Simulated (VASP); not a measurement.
# CsLiMoO4 (F-43m) in VASP: further runs

One crystal, CsLiMoO4, is run at these levels: PBEsol; tasks: phonons, band structure.

All numbers are computed with VASP 6.6.1; they aren't measurements. Logs are shortened: lines on timing, memory, paths and dates and some standing lists are left out, and cuts for length are marked.

**1. The structure**

The structure is cubic, space group F-43m (No. 216). Conventional cell: a = 8.403 Å, b = 8.403 Å, c = 8.403 Å, α = 90.00°, β = 90.00°, γ = 90.00°. Cs (site symmetry -43m) has 12 O at 3.49 Å and 4 Li at 3.64 Å as nearest neighbours. Li (site symmetry -43m) is surrounded by 4 O at 1.87 Å. Mo (site symmetry -43m) has 4 O at 1.77 Å as nearest neighbours. O (site symmetry 3m) is surrounded by 1 Mo at 1.77 Å and 1 Li at 1.87 Å.

The cell comes from a database or a generator and needn't be the stable form of this composition.

**2. Phonons, PBEsol**

Input file POSCAR:

```
CsLiMoO4
1.0
    0.0000000000      4.2014808303      4.2014808303
    4.2014808303      0.0000000000      4.2014808303
    4.2014808303      4.2014808303      0.0000000000
  Cs              Li              Mo              O
     1     1     1     4
Direct
     0.7500000000000000    0.7500000000000000    0.7500000000000000
     0.5000000000000000    0.5000000000000000    0.5000000000000000
     0.2500000000000000    0.2500000000000000    0.2500000000000000
     0.8860841868732271    0.3713052710422576    0.3713052710422576
     0.3713052710422576    0.3713052710422576    0.8860841868732271
     0.3713052710422576    0.8860841868732271    0.3713052710422576
     0.3713052710422576    0.3713052710422576    0.3713052710422576
```

Input file INCAR.step1:

```
SYSTEM = CsLiMoO4
ALGO = Normal
EDIFF = 1E-8
EDIFFG = -0.002
ENCUT = 600
GGA = PS
IBRION = 2
ISIF = 3
ISMEAR = 0
KPAR = 2
LASPH = .True.
LCHARG = .False.
LREAL = .False.
LWAVE = .False.
NELM = 80
NSW = 40
PREC = Accurate
SIGMA = 0.03
```

Input file INCAR.step2:

```
SYSTEM = CsLiMoO4
ALGO = Normal
EDIFF = 1E-8
ENCUT = 600
GGA = PS
IBRION = 6
ISIF = 2
ISMEAR = 0
KPAR = 2
LASPH = .True.
LCHARG = .False.
LREAL = .False.
LWAVE = .False.
NELM = 80
NFREE = 2
NSW = 1
POTIM = 0.015
PREC = Accurate
SIGMA = 0.03
```

Input file KPOINTS:

```
k-points
0
Gamma
  6 6 6
  0 0 0
```

Potentials or basis: VASP PAW PBE potentials, release 64 (Cs_sv, Li_sv, Mo_sv, O).

Command:

```bash
cat potpaw_PBE.64/Cs_sv/POTCAR potpaw_PBE.64/Li_sv/POTCAR potpaw_PBE.64/Mo_sv/POTCAR potpaw_PBE.64/O/POTCAR > POTCAR
cp INCAR.step1 INCAR
mpirun -np 2 vasp_std > vasp.out
cp CONTCAR POSCAR
cp INCAR.step2 INCAR
mpirun -np 2 vasp_std > vasp.out
```

OUTCAR:

```text
SYSTEM = CsLiMoO4
   EDIFF = 1E-8
   ENCUT = 600
   GGA = PS
   IBRION = 6
   ISIF = 2
   ISMEAR = 0
   LASPH = .True.
   LREAL = .False.
   NELM = 80
   NFREE = 2
   NSW = 1
   POTIM = 0.015
   PREC = Accurate

 ion  position               nearest neighbor table
   1  0.750  0.750  0.750-
   2  0.500  0.500  0.500-   7 1.87   5 1.87   6 1.87   4 1.87
   3  0.250  0.250  0.250-   4 1.77   5 1.77   6 1.77   7 1.77
   4  0.886  0.371  0.371-   3 1.77   2 1.87
   5  0.371  0.371  0.886-   3 1.77   2 1.87
   6  0.371  0.886  0.371-   3 1.77   2 1.87
   7  0.371  0.371  0.371-   3 1.77   2 1.87

  LATTYP: Found a face centered cubic cell.
 ALAT       =     8.4029616606

  Lattice vectors:

 A1 = (   0.0000000000,   4.2014808303,   4.2014808303)
 A2 = (   4.2014808303,   0.0000000000,   4.2014808303)
 A3 = (   4.2014808303,   4.2014808303,   0.0000000000)

Analysis of symmetry for initial positions (statically):
=====================================================================
 Subroutine PRICEL returns:
 Original cell was already a primitive cell.

 Routine SETGRP: Setting up the symmetry group for a
 face centered cubic supercell.

 Subroutine GETGRP returns: Found 24 space group operations
 (whereof 24 operations were pure point group operations)
 out of a pool of 48 trial point group operations.

The static configuration has the point symmetry T_d .

Analysis of symmetry for dynamics (positions and initial velocities):
=====================================================================
 Subroutine PRICEL returns:
 Original cell was already a primitive cell.

 Routine SETGRP: Setting up the symmetry group for a
 face centered cubic supercell.

 Subroutine GETGRP returns: Found 24 space group operations
 (whereof 24 operations were pure point group operations)
 out of a pool of 48 trial point group operations.

The dynamic configuration has the point symmetry T_d .

 Subroutine INISYM returns: Found 24 space group operations
 (whereof 24 operations are pure point group operations),
 and found     1 'primitive' translations

----------------------------------------------------------------------------------------

                                     Primitive cell

  volume of cell :     148.3328

  direct lattice vectors                    reciprocal lattice vectors
     0.000000000  4.201480830  4.201480830    -0.119005660  0.119005660  0.119005660
     4.201480830  0.000000000  4.201480830     0.119005660 -0.119005660  0.119005660
     4.201480830  4.201480830  0.000000000     0.119005660  0.119005660 -0.119005660

  length of vectors
     5.941791172  5.941791172  5.941791172     0.206123850  0.206123850  0.206123850

  position of ions in fractional coordinates (direct lattice)
     0.750000000  0.750000000  0.750000000
     0.500000000  0.500000000  0.500000000
     0.250000000  0.250000000  0.250000000
     0.886084187  0.371305271  0.371305271
     0.371305271  0.371305271  0.886084187
     0.371305271  0.886084187  0.371305271
     0.371305271  0.371305271  0.371305271

  ion indices of the primitive-cell ions
   primitive index   ion index
                 1           1
                 2           2
                 3           3
                 4           4
                 5           5
                 6           6
                 7           7

----------------------------------------------------------------------------------------

 KPOINTS: k-points

Automatic generation of k-mesh.
 Grid dimensions read from file:
 generate k-points for:    6    6    6

 Generating k-lattice:

  Cartesian coordinates                     Fractional coordinates (reciprocal lattice)
    -0.019834277  0.019834277  0.019834277     0.166666667  0.000000000  0.000000000
     0.019834277 -0.019834277  0.019834277     0.000000000  0.166666667  0.000000000
     0.019834277  0.019834277 -0.019834277     0.000000000  0.000000000  0.166666667

  Length of vectors
     0.034353975  0.034353975  0.034353975

  Shift w.r.t. Gamma in fractional coordinates (k-lattice)
[... 30 lines left out ...]
   ions per type =               1   1   1   4
   NGX,Y,Z   is equivalent  to a cutoff of  13.43, 13.43, 13.43 a.u.
   NGXF,Y,Z  is equivalent  to a cutoff of  26.86, 26.86, 26.86 a.u.
 SYSTEM =  CsLiMoO4
   PREC   = accura    normal or accurate (medium, high low for compatibility)
   ISTART =      0    job   : 0-new  1-cont  2-samecut
   ICHARG =      2    charge: 1-file 2-atom 10-const
   ISPIN  =      1    spin polarized calculation?
   LNONCOLLINEAR =      F non collinear calculations
   LSORBIT =      F    spin-orbit coupling
   LASPH  =      T    aspherical Exc in radial PAW
   ENCUT  =  600.0 eV  44.10 Ry    6.64 a.u.  11.87 11.87 11.87*2*pi/ulx,y,z
   NELM   =     80;   NELMIN=  2; NELMDL=  0     # of ELM steps
   EDIFF  = 0.1E-07   stopping-criterion for ELM
   LREAL  =      F    real-space projection
   EDIFFG = 0.1E-06   stopping-criterion for IOM
   NSW    =    121    number of steps for IOM
   IBRION =      6    ionic relax: 0-MD 1-quasi-New 2-CG
   NFREE  =      2    steps in history (QN), initial steepest desc. (CG)
   ISIF   =      2    stress and relaxation
   ISYM   =      2    0-nonsym 1-usesym 2-fastsym
   POTIM  = 0.0150    time-step for ionic-motion
   TEBEG  =    0.0;   TEEND  =   0.0 temperature during run
   PSTRESS=    0.0 pullay stress
   NELECT =      50.0000    total number of electrons
   NUPDOWN=      -1.0000    fix difference up-down
   EMIN   =  10.00;   EMAX   =-10.00  energy-range for DOS
   EFERMI =   0.00;   METHOD = LEGACY
   ISMEAR =     0;   SIGMA  =   0.03  broadening in eV -4-tet -1-fermi 0-gaus
   EFERMI_NEDOS =   21; number of points for ismear=-14 and -15
   IALGO  =     38    algorithm
   IMIX   =      4    mixing-type and parameters
     AMIX     =   0.40;   BMIX     =  1.00
     AMIX_MAG =   1.60;   BMIX_MAG =  1.00
  volume/ion in A,a.u.               =      21.19       143.00
  Fermi-wavevector in a.u.,A,eV,Ry     =   1.139338  2.153036 17.661590  1.298090
  Thomas-Fermi vector in A             =   2.276041
   LORBIT       =      0    0 simple, 1 ext, 2 COOP (PROOUT), +10 PAW based schemes
   GGA     = PS    functional components
   LHFCALC =     F    Hartree Fock is set to
   AEXX    =    0.0000 exact exchange contribution
   IVDW    =     0    specifies the selected vdW correction
   LEPSILON=     F    determine dielectric tensor
   LRPA    =     F    only Hartree local field effects (RPA)
 finite differences with symmetry
 non-spin polarized calculation
 Gauss-broadening in eV      SIGMA  =   0.03
  energy-cutoff  :      600.00
  volume of cell :      148.33
 maximum number of plane-waves:      4972
   NGX = 23   NGY = 23   NGZ = 23

--------------------------------------- Ionic step        1  -------------------------------------------

 number of electron      49.9999999 magnetization

 Free energy of the ion-electron system (eV)
  ---------------------------------------------------
  ext. energy  EPLUGINS =         0.00000000
  ---------------------------------------------------
  free energy    TOTEN  =       -50.80989515 eV

  energy without entropy =      -50.80989515  energy(sigma->0) =      -50.80989515

------------------------ aborting loop because EDIFF is reached ----------------------------------------

  FORCE on cell =-STRESS in cart. coord.  units (eV):
  Direction    XX          YY          ZZ          XY          YZ          ZX
  --------------------------------------------------------------------------------------
  -------------------------------------------------------------------------------------
  Total       -0.0037491     -0.0037491     -0.0037491      0.0000000     -0.0000000      0.0000000
  in kB       -0.0404953     -0.0404953     -0.0404953      0.0000000     -0.0000000      0.0000000
  external PRESSURE =      -0.0404953 kB  Pullay stress =       0.0000000 kB
[... 315 lines left out ...]
--------------------------------------- Ionic step        9  -------------------------------------------

 number of electron      49.9999998 magnetization

 Free energy of the ion-electron system (eV)
  ---------------------------------------------------
  ext. energy  EPLUGINS =         0.00000000
  ---------------------------------------------------
  free energy    TOTEN  =       -50.80817401 eV

  energy without entropy =      -50.80817401  energy(sigma->0) =      -50.80817401

 E-fermi :  -0.8395     XC(G=0):  -7.9481

 val. band max:       -0.9779040144   @ k =   0.5000   0.0000   0.0000
 cond. band min:       3.4758019369   @ k =   0.0000   0.5000   0.5000
 fundamental gap:      4.4537059513
 Fermi energy:        -0.8395400619

 k-point     1 :       0.0000    0.0000    0.0000
  band No.  band energies     occupation
      1     -61.0940      2.00000
      2     -41.7901      2.00000
      3     -35.5224      2.00000
      4     -35.4990      2.00000
      5     -35.4977      2.00000
      6     -20.1488      2.00000
[... 781 lines left out ...]
     29       5.3511      0.00000
     30       5.6613      0.00000

 [... further k-points ...]

------------------------ aborting loop because EDIFF is reached ----------------------------------------

  FORCE on cell =-STRESS in cart. coord.  units (eV):
  Direction    XX          YY          ZZ          XY          YZ          ZX
  --------------------------------------------------------------------------------------
  -------------------------------------------------------------------------------------
  Total        0.2580882      0.1831823      0.1831823     -0.1395044      0.1327606     -0.1395044
  in kB        2.7876718      1.9785954      1.9785954     -1.5068204      1.4339785     -1.5068203
  external PRESSURE =       2.2482876 kB  Pullay stress =       0.0000000 kB
[... 22 lines left out ...]
  FREE ENERGIE OF THE ION-ELECTRON SYSTEM (eV)
  ---------------------------------------------------
  free  energy   TOTEN  =       -50.8081740149 eV

  energy  without entropy=      -50.8081740149  energy(sigma->0) =      -50.80817401

 INTERNAL STRAIN TENSORS FROM DISPLACED ATOMS
 ============================================

 INTERNAL STRAIN TENSOR FOR ION    1 for displacements in x,y,z  (eV/Angst):
          X           Y           Z          XY          YZ          ZX
  --------------------------------------------------------------------------------
  x     0.00000     0.00000     0.00000     0.00000    -0.30485     0.00000
  y     0.00000    -0.00000     0.00000     0.00000     0.00000    -0.30485
  z     0.00000     0.00000     0.00000    -0.30485     0.00000     0.00000

 INTERNAL STRAIN TENSOR FOR ION    7 for displacements in x,y,z  (eV/Angst):
          X           Y           Z          XY          YZ          ZX
  --------------------------------------------------------------------------------
  x   -17.38336   -12.03005   -12.03005    -9.16995    -8.54973    -9.16995
  y   -12.03005   -17.38336   -12.03005    -9.16995    -9.16995    -8.54973
  z   -12.03005   -12.03005   -17.38336    -8.54973    -9.16995    -9.16995

 Eigenvectors and eigenvalues of the dynamical matrix
 ----------------------------------------------------

   1 f  =   28.341643 THz   178.075795 2PiTHz  945.375453 cm-1   117.211565 meV
             X         Y         Z           dx          dy          dz
      6.302221  6.302221  6.302221    -0.000000    0.000000    0.000000
      4.201481  4.201481  4.201481    -0.000000   -0.000000   -0.000000
      2.100740  2.100740  2.100740    -0.000000   -0.000000   -0.000000
      3.120064  5.282898  5.282898    -0.288675    0.288675    0.288675
      5.282898  5.282898  3.120064     0.288675    0.288675   -0.288675
      5.282898  3.120064  5.282898     0.288675   -0.288675    0.288675
      3.120064  3.120064  3.120064    -0.288675   -0.288675   -0.288675
[... 191 lines left out ...]
  21 f/i=    2.505075 THz    15.739849 2PiTHz   83.560297 cm-1    10.360152 meV
             X         Y         Z           dx          dy          dz
      6.302221  6.302221  6.302221    -0.000000    0.000000   -0.000000
      4.201481  4.201481  4.201481     0.000000   -0.000000    0.000000
      2.100740  2.100740  2.100740     0.000000   -0.000000    0.000000
      3.120064  5.282898  5.282898     0.364668    0.399411   -0.034742
      5.282898  5.282898  3.120064     0.334783   -0.399411   -0.064627
      5.282898  3.120064  5.282898    -0.334783   -0.300041    0.034742
      3.120064  3.120064  3.120064    -0.364668    0.300041    0.064627

 ELASTIC MODULI CONTR FROM IONIC RELAXATION (kBar)
 Direction    XX          YY          ZZ          XY          YZ          ZX
 --------------------------------------------------------------------------------
 XX        -632.4569   -389.3527   -389.3527      0.0000     -0.0000      0.0000
 YY        -389.3527   -632.4569   -389.3527      0.0000      0.0000     -0.0000
 ZZ        -389.3527   -389.3527   -632.4569      0.0000     -0.0000      0.0000
 XY          -0.0000      0.0000     -0.0000   -411.8910      0.0000      0.0000
 YZ          -0.0000      0.0000     -0.0000      0.0000   -411.8910      0.0000
 ZX           0.0000     -0.0000      0.0000      0.0000      0.0000   -411.8910
 --------------------------------------------------------------------------------
```

It took 14 min on 2 MPI ranks of Intel Xeon 6975P-C (Granite Rapids), shared host; peak memory 0.77 GiB.

Results:

```yaml
Highest_phonon_frequency_at_Γ_LO-TO_splitting_left_out: 945 cm⁻¹
Most_unstable_mode: 84i cm⁻¹
```

Phonon frequencies in cm⁻¹ (negative: imaginary):
| q point | frequencies |
| --- | --- |
| (0.000, 0.000, 0.000) | -84 -84 -84 0 0 0 35 35 35 294 294 322 322 322 479 479 479 863 863 863 945 |

Caveat: the cutoff is under 1.25 times the usual one of these potentials, so pressure, stress and relaxed cells hold a basis-set (Pulay) error; some modes are imaginary; the PAW data sets were made with another functional, which shifts forces and pressure a little.

[end of part 1 of 2]
